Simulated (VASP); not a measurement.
# LuIO (P4/nmm) in VASP: a series of runs, part 2 of 2

VASP 6.6.1.

## (3) Single point, LDA

This run uses another cell than the first one, of 22.50 Å³/atom.

Input file INCAR:

```
  PREC = Accurate
  ENCUT = 520
  EDIFF = 1E-7
  ISMEAR = -1
  SIGMA = 0.05
  LREAL = False
  LASPH = True
  NELM = 80
  ALGO = Normal
  ISIF = 2
  LWAVE = False
  LCHARG = False
  GGA = CA
  NBANDS = 47
```

Input file KPOINTS:

```
regular mesh
0
Gamma
  6 6 2
```

Input file POSCAR:

```
LuIO
1.0
    3.8327766667      0.0000000000      0.0000000000
    0.0000000000      3.8327766667      0.0000000000
    0.0000000000      0.0000000000      9.1890000000
Lu I O
2 2 2
Direct
    0.0000000000      0.5000000000      0.3838600000
    0.5000000000      0.0000000000      0.6161400000
    0.5000000000      0.0000000000      0.1791800000
    0.0000000000      0.5000000000      0.8208200000
    0.0000000000      0.0000000000      0.5000000000
    0.5000000000      0.5000000000      0.5000000000
```

Potentials or basis: VASP PAW PBE potentials, release 64 (Lu, I, O).

Launch:

```
> cat potpaw_PBE.64/Lu/POTCAR potpaw_PBE.64/I/POTCAR potpaw_PBE.64/O/POTCAR > POTCAR
> mpirun -np 1 vasp_std > vasp.out
```

OUTCAR:

```text
PREC = Accurate
   ENCUT = 520
   EDIFF = 1E-7
   ISMEAR = -1
   LREAL = False
   LASPH = True
   NELM = 80
   ISIF = 2
   GGA = CA

 ion  position               nearest neighbor table
   1  0.000  0.500  0.384-   5 2.19   6 2.19   5 2.19   6 2.19   3 3.30   3 3.30   3 3.30   3 3.30
                             2 3.45   2 3.45   2 3.45   2 3.45
   2  0.500  0.000  0.616-   5 2.19   6 2.19   6 2.19   5 2.19   4 3.30   4 3.30   4 3.30   4 3.30
                             1 3.45   1 3.45   1 3.45   1 3.45
   3  0.500  0.000  0.179-   1 3.30   1 3.30   1 3.30   1 3.30
   4  0.000  0.500  0.821-   2 3.30   2 3.30   2 3.30   2 3.30
   5  0.000  0.000  0.500-   1 2.19   2 2.19   1 2.19   2 2.19
   6  0.500  0.500  0.500-   1 2.19   2 2.19   2 2.19   1 2.19

  LATTYP: Found a simple tetragonal cell.
 ALAT       =     3.8327766667
 C/A-ratio  =     2.3974785903

  Lattice vectors:

 A1 = (   3.8327766667,   0.0000000000,   0.0000000000)
 A2 = (   0.0000000000,   3.8327766667,   0.0000000000)
 A3 = (   0.0000000000,   0.0000000000,   9.1890000000)

Analysis of symmetry for initial positions (statically):
=====================================================================
 Subroutine PRICEL returns:
 Original cell was already a primitive cell.

 Routine SETGRP: Setting up the symmetry group for a
 simple tetragonal supercell.

 Subroutine GETGRP returns: Found 16 space group operations
 (whereof  8 operations were pure point group operations)
 out of a pool of 16 trial point group operations.

The static configuration has the point symmetry D_2d.
 The point group associated with its full space group is D_4h.

Analysis of symmetry for dynamics (positions and initial velocities):
=====================================================================
 Subroutine PRICEL returns:
 Original cell was already a primitive cell.

 Routine SETGRP: Setting up the symmetry group for a
 simple tetragonal supercell.

 Subroutine GETGRP returns: Found 16 space group operations
 (whereof  8 operations were pure point group operations)
 out of a pool of 16 trial point group operations.

The dynamic configuration has the point symmetry D_2d.
 The point group associated with its full space group is D_4h.

 Subroutine INISYM returns: Found 16 space group operations
 (whereof  8 operations are pure point group operations),
 and found     1 'primitive' translations

----------------------------------------------------------------------------------------

                                     Primitive cell

  volume of cell :     134.9880

  direct lattice vectors                    reciprocal lattice vectors
     3.832776667  0.000000000  0.000000000     0.260907454  0.000000000  0.000000000
     0.000000000  3.832776667  0.000000000     0.000000000  0.260907454  0.000000000
     0.000000000  0.000000000  9.189000000     0.000000000  0.000000000  0.108825770

  length of vectors
     3.832776667  3.832776667  9.189000000     0.260907454  0.260907454  0.108825770

  position of ions in fractional coordinates (direct lattice)
     0.000000000  0.500000000  0.383860000
     0.500000000  0.000000000  0.616140000
     0.500000000  0.000000000  0.179180000
     0.000000000  0.500000000  0.820820000
     0.000000000  0.000000000  0.500000000
     0.500000000  0.500000000  0.500000000
[... 38 lines left out ...]
  0.000000  0.000000  0.000000      1.000000
  0.166667  0.000000  0.000000      4.000000
  0.333333  0.000000  0.000000      4.000000
  0.500000  0.000000  0.000000      2.000000
  0.166667  0.166667  0.000000      4.000000
  0.333333  0.166667  0.000000      8.000000
[... 12 lines left out ...]
  0.500000  0.333333  0.500000      4.000000
  0.500000  0.500000  0.500000      1.000000
   k-points           NKPTS =     20   k-points in BZ     NKDIM =     20   number of bands    NBANDS=     47
   number of dos      NEDOS =    301   number of ions     NIONS =      6
   total plane-waves  NPLWV =  63000
   dimension x,y,z NGX =    30 NGY =   30 NGZ =   70
   dimension x,y,z NGXF=    60 NGYF=   60 NGZF=  140
   ions per type =               2   2   2
   NGX,Y,Z   is equivalent  to a cutoff of  13.01, 13.01, 12.66 a.u.
   NGXF,Y,Z  is equivalent  to a cutoff of  26.02, 26.02, 25.33 a.u.
 SYSTEM =  unknown system
   PREC   = accura    normal or accurate (medium, high low for compatibility)
   ISTART =      0    job   : 0-new  1-cont  2-samecut
   ICHARG =      2    charge: 1-file 2-atom 10-const
   ISPIN  =      1    spin polarized calculation?
   LNONCOLLINEAR =      F non collinear calculations
   LSORBIT =      F    spin-orbit coupling
   LASPH  =      T    aspherical Exc in radial PAW
   ENCUT  =  520.0 eV  38.22 Ry    6.18 a.u.   7.13  7.13 17.09*2*pi/ulx,y,z
   NELM   =     80;   NELMIN=  2; NELMDL= -5     # of ELM steps
   EDIFF  = 0.1E-06   stopping-criterion for ELM
   LREAL  =      F    real-space projection
   EDIFFG = 0.1E-05   stopping-criterion for IOM
   NSW    =      0    number of steps for IOM
   IBRION =     -1    ionic relax: 0-MD 1-quasi-New 2-CG
   NFREE  =      0    steps in history (QN), initial steepest desc. (CG)
   ISIF   =      2    stress and relaxation
   ISYM   =      2    0-nonsym 1-usesym 2-fastsym
   POTIM  = 0.5000    time-step for ionic-motion
   TEBEG  =    0.0;   TEEND  =   0.0 temperature during run
   PSTRESS=    0.0 pullay stress
   NELECT =      76.0000    total number of electrons
   NUPDOWN=      -1.0000    fix difference up-down
   EMIN   =  10.00;   EMAX   =-10.00  energy-range for DOS
   EFERMI =   0.00;   METHOD = LEGACY
   ISMEAR =    -1;   SIGMA  =   0.05  broadening in eV -4-tet -1-fermi 0-gaus
   EFERMI_NEDOS =   21; number of points for ismear=-14 and -15
   IALGO  =     38    algorithm
   IMIX   =      4    mixing-type and parameters
     AMIX     =   0.40;   BMIX     =  1.00
     AMIX_MAG =   1.60;   BMIX_MAG =  1.00
  volume/ion in A,a.u.               =      22.50       151.82
  Fermi-wavevector in a.u.,A,eV,Ry     =   1.351806  2.554542 24.862995  1.827379
  Thomas-Fermi vector in A             =   2.479197
   LORBIT       =      0    0 simple, 1 ext, 2 COOP (PROOUT), +10 PAW based schemes
   GGA     = CA    functional components
   LHFCALC =     F    Hartree Fock is set to
   AEXX    =    0.0000 exact exchange contribution
   IVDW    =     0    specifies the selected vdW correction
   LEPSILON=     F    determine dielectric tensor
   LRPA    =     F    only Hartree local field effects (RPA)
 non-spin polarized calculation
  energy-cutoff  :      520.00
  volume of cell :      134.99
 maximum number of plane-waves:      3664
 NGX is ok and might be reduce to    30
   NGX = 15   NGY = 15   NGZ = 35

 number of electron      76.0000030 magnetization

 Free energy of the ion-electron system (eV)
  ---------------------------------------------------
  ext. energy  EPLUGINS =         0.00000000
  ---------------------------------------------------
  free energy    TOTEN  =       -42.26318902 eV

  energy without entropy =      -42.26318902  energy(sigma->0) =      -42.26318902

 E-fermi :   4.0674     XC(G=0): -10.3397

 val. band max:        2.8368199029   @ k =   0.3333   0.0000   0.0000
 cond. band min:       5.8947575403   @ k =   0.5000   0.5000   0.0000
 fundamental gap:      3.0579376373
 Fermi energy:         4.0673500146

 k-point     1 :       0.0000    0.0000    0.0000
  band No.  band energies     occupation
      1     -51.6743      2.00000
      2     -51.6468      2.00000
      3     -23.0199      2.00000
      4     -22.6416      2.00000
      5     -22.6416      2.00000
      6     -22.5965      2.00000
[... 989 lines left out ...]
     46       8.1801      0.00000
     47      10.2799      0.00000

------------------------ aborting loop because EDIFF is reached ----------------------------------------

  FORCE on cell =-STRESS in cart. coord.  units (eV):
  Direction    XX          YY          ZZ          XY          YZ          ZX
  --------------------------------------------------------------------------------------
  -------------------------------------------------------------------------------------
  Total       -2.4827264     -2.4827264     -2.0383589      0.0000000      0.0000000      0.0000000
  in kB      -29.4675589    -29.4675589    -24.1933473      0.0000000      0.0000000      0.0000000
  external PRESSURE =     -27.7094883 kB  Pullay stress =       0.0000000 kB

 VOLUME and BASIS-vectors are now :
 -----------------------------------------------------------------------------
  energy-cutoff  :      520.00
  volume of cell :      134.99
      direct lattice vectors                 reciprocal lattice vectors
     3.832776667  0.000000000  0.000000000     0.260907454  0.000000000  0.000000000
     0.000000000  3.832776667  0.000000000     0.000000000  0.260907454  0.000000000
     0.000000000  0.000000000  9.189000000     0.000000000  0.000000000  0.108825770

 POSITION                                       TOTAL-FORCE (eV/Angst)
 -----------------------------------------------------------------------------------
      0.00000      1.91639      3.52729         0.000000      0.000000      0.216056
      1.91639      0.00000      5.66171        -0.000000     -0.000000     -0.216056
      1.91639      0.00000      1.64649         0.000000      0.000000      0.179160
      0.00000      1.91639      7.54251        -0.000000     -0.000000     -0.179160
      0.00000      0.00000      4.59450         0.000000      0.000000      0.000000
      1.91639      1.91639      4.59450         0.000000     -0.000000      0.000000
 -----------------------------------------------------------------------------------
    total drift:                                0.000000      0.000000      0.000000

  FREE ENERGIE OF THE ION-ELECTRON SYSTEM (eV)
  ---------------------------------------------------
  free  energy   TOTEN  =       -42.2631890160 eV

  energy  without entropy=      -42.2631890160  energy(sigma->0) =      -42.26318902
```

Wall time 84 s (1 thread of Intel Xeon 6975P-C (Granite Rapids), shared host); peak memory 0.27 GiB.

What came out:

```
Free energy            : -42.2632 eV
Pressure               : -2.8 GPa
Largest force          : 0.216 eV/Å
Band gap on the k mesh : 3.06 eV (least direct gap 3.29 eV)
```

Forces in eV/Å, atoms in the order of the input:
```
Lu   0.000  0.000  0.216
Lu   0.000  0.000 -0.216
I    0.000  0.000  0.179
I    0.000  0.000 -0.179
O    0.000  0.000  0.000
O    0.000  0.000  0.000
```

Caveat: the PAW data sets were made with another functional, which shifts forces and pressure a little; spin-orbit coupling is left out, which moves the levels of the heavy elements. A k mesh can miss the band edges.

## (4) Single point, LDA

This run uses another cell than the first one, of 22.65 Å³/atom.

Input file INCAR:

```
SYSTEM = LuIO
  ALGO = Normal
  EDIFF = 1E-6
  ENCUT = 520
  GGA = CA
  ISIF = 2
  ISMEAR = -1
  LASPH = .True.
  LCHARG = .False.
  LREAL = .False.
  LWAVE = .False.
  NBANDS = 47
  NELM = 80
  PREC = Accurate
  SIGMA = 0.05
```

Input file KPOINTS:

```
k-points
0
Gamma
  6 6 2
  0 0 0
```

POSCAR, as its differences from that of step 3:

```diff
@@ -2,4 +2,4 @@
 1.0
-    3.8327766667      0.0000000000      0.0000000000
-    0.0000000000      3.8327766667      0.0000000000
+    3.8456383333      0.0000000000      0.0000000000
+    0.0000000000      3.8456383333      0.0000000000
     0.0000000000      0.0000000000      9.1890000000
```

Launch:

```
> cat potpaw_PBE.64/Lu/POTCAR potpaw_PBE.64/I/POTCAR potpaw_PBE.64/O/POTCAR > POTCAR
> mpirun -np 1 vasp_std > vasp.out
```

Run time: 80 s. Hardware: 1 thread of Intel Xeon 6975P-C (Granite Rapids), shared host; peak memory 0.26 GiB.

It converged, with:

```yaml
Free_energy: -42.2449 eV
Pressure: -3.4 GPa
Largest_force: 0.299 eV/Å
Band_gap_on_the_k_mesh: 3.07 eV (least direct gap 3.28 eV)
```

Forces in eV/Å, atoms in the order of the input:
```
Lu   0.000  0.000  0.299
Lu   0.000  0.000 -0.299
I    0.000  0.000  0.193
I    0.000  0.000 -0.193
O    0.000  0.000  0.000
O    0.000  0.000  0.000
```

Stress tensor (GPa, compression positive):
```
-3.73  0.00  0.00
 0.00 -3.73  0.00
 0.00  0.00 -2.78
```

Levels at points of the mesh, in eV from the valence-band top:
```csv
k point,band 35,band 36,band 37,band 38,band 39,band 40,band 41,band 42
"(0.00, 0.00, 0.00)",-0.60,-0.44,-0.17,-0.17,3.11,3.54,4.25,4.37
"(0.50, 0.00, 0.00)",-1.47,-1.47,-0.06,-0.06,4.70,4.70,4.79,4.79
"(0.50, 0.50, 0.00)",-1.80,-1.80,-1.09,-1.09,3.07,3.07,4.44,4.44
"(0.00, 0.00, 0.50)",-0.43,-0.43,-0.33,-0.33,3.29,3.69,4.25,4.48
"(0.50, 0.00, 0.50)",-1.22,-1.22,-0.05,-0.05,4.53,4.53,4.84,4.84
"(0.50, 0.50, 0.50)",-1.84,-1.84,-1.05,-1.05,3.10,3.10,4.56,4.56
```

Caveat: the cell stands under tension; the PAW data sets were made with another functional, which shifts forces and pressure a little; spin-orbit coupling is left out, which moves the levels of the heavy elements. A k mesh can miss the band edges.

## (5) Single point, LDA

This run uses another cell than the first one, of 22.80 Å³/atom.

Input file INCAR:

```
ALGO = Normal ; EDIFF = 1E-6
ENCUT = 520 ; GGA = CA
ISIF = 2 ; ISMEAR = -1
LASPH = True ; LCHARG = False
LREAL = False ; LWAVE = False
NBANDS = 47 ; NELM = 80
PREC = Accurate ; SIGMA = 0.05
```

Input file KPOINTS:

```
k-points
0
Gamma
  6 6 2
```

POSCAR, as its differences from that of step 4:

```diff
@@ -2,4 +2,4 @@
 1.0
-    3.8456383333      0.0000000000      0.0000000000
-    0.0000000000      3.8456383333      0.0000000000
+    3.8585000000      0.0000000000      0.0000000000
+    0.0000000000      3.8585000000      0.0000000000
     0.0000000000      0.0000000000      9.1890000000
```

Launch:

```
> cat potpaw_PBE.64/Lu/POTCAR potpaw_PBE.64/I/POTCAR potpaw_PBE.64/O/POTCAR > POTCAR
> mpirun -np 1 vasp_std > vasp.out
```

Wall time 83 s (1 thread of Intel Xeon 6975P-C (Granite Rapids), shared host); peak memory 0.27 GiB.

Results (log left out):

```yaml
Free_energy: -42.2224 eV
Pressure: -3.9 GPa
Largest_force: 0.381 eV/Å
Band_gap_on_the_k_mesh: 3.08 eV (least direct gap 3.27 eV)
```

Forces on the atoms (eV/Å):
```
Lu   0.000  0.000  0.381
Lu   0.000  0.000 -0.381
I    0.000  0.000  0.206
I    0.000  0.000 -0.206
O    0.000  0.000  0.000
O    0.000  0.000  0.000
```

Stress tensor (GPa, compression positive):
```
-4.38  0.00  0.00
 0.00 -4.38  0.00
 0.00  0.00 -3.03
```

Levels at points of the mesh, in eV from the valence-band top:
| k point | band 35 | band 36 | band 37 | band 38 | band 39 | band 40 | band 41 | band 42 |
| --- | --- | --- | --- | --- | --- | --- | --- | --- |
| (0.00, 0.00, 0.00) | -0.60 | -0.41 | -0.17 | -0.17 | 3.10 | 3.52 | 4.24 | 4.39 |
| (0.50, 0.00, 0.00) | -1.43 | -1.43 | -0.06 | -0.06 | 4.69 | 4.69 | 4.79 | 4.79 |
| (0.50, 0.50, 0.00) | -1.76 | -1.76 | -1.07 | -1.07 | 3.08 | 3.08 | 4.45 | 4.45 |
| (0.00, 0.00, 0.50) | -0.43 | -0.43 | -0.33 | -0.33 | 3.28 | 3.69 | 4.24 | 4.49 |
| (0.50, 0.00, 0.50) | -1.19 | -1.19 | -0.05 | -0.05 | 4.53 | 4.53 | 4.84 | 4.84 |
| (0.50, 0.50, 0.50) | -1.83 | -1.83 | -1.03 | -1.03 | 3.11 | 3.11 | 4.57 | 4.57 |

Caveat: the cell stands under tension; the PAW data sets were made with another functional, which shifts forces and pressure a little; spin-orbit coupling is left out, which moves the levels of the heavy elements.

## (6) Summary

| cell | gap on the mesh (eV) | pressure (GPa) | largest force (eV/Å) |
| --- | --- | --- | --- |
| a = 3.820, b = 3.820, c = 9.189 Å, 6 atoms | 3.05 | -2.2 | 0.17 |
| a = 3.833, b = 3.833, c = 9.189 Å, 6 atoms | 3.06 | -2.8 | 0.22 |
| a = 3.846, b = 3.846, c = 9.189 Å, 6 atoms | 3.07 | -3.4 | 0.30 |
| a = 3.858, b = 3.858, c = 9.189 Å, 6 atoms | 3.08 | -3.9 | 0.38 |

Alike in all rows: task single point; level LDA; potentials or basis VASP PAW PBE potentials, release 64 (Lu, I, O); no spin polarisation; k mesh 6 × 6 × 2; cutoff (eV) 520; smearing fermi-dirac 0.05 eV.

Caveats: the PAW data sets were made with another functional, which shifts forces and pressure a little; spin-orbit coupling is left out, which moves the levels of the heavy elements; the cell stands under tension (at least some runs).

Absolute energies hang on the potentials; compare differences alone.
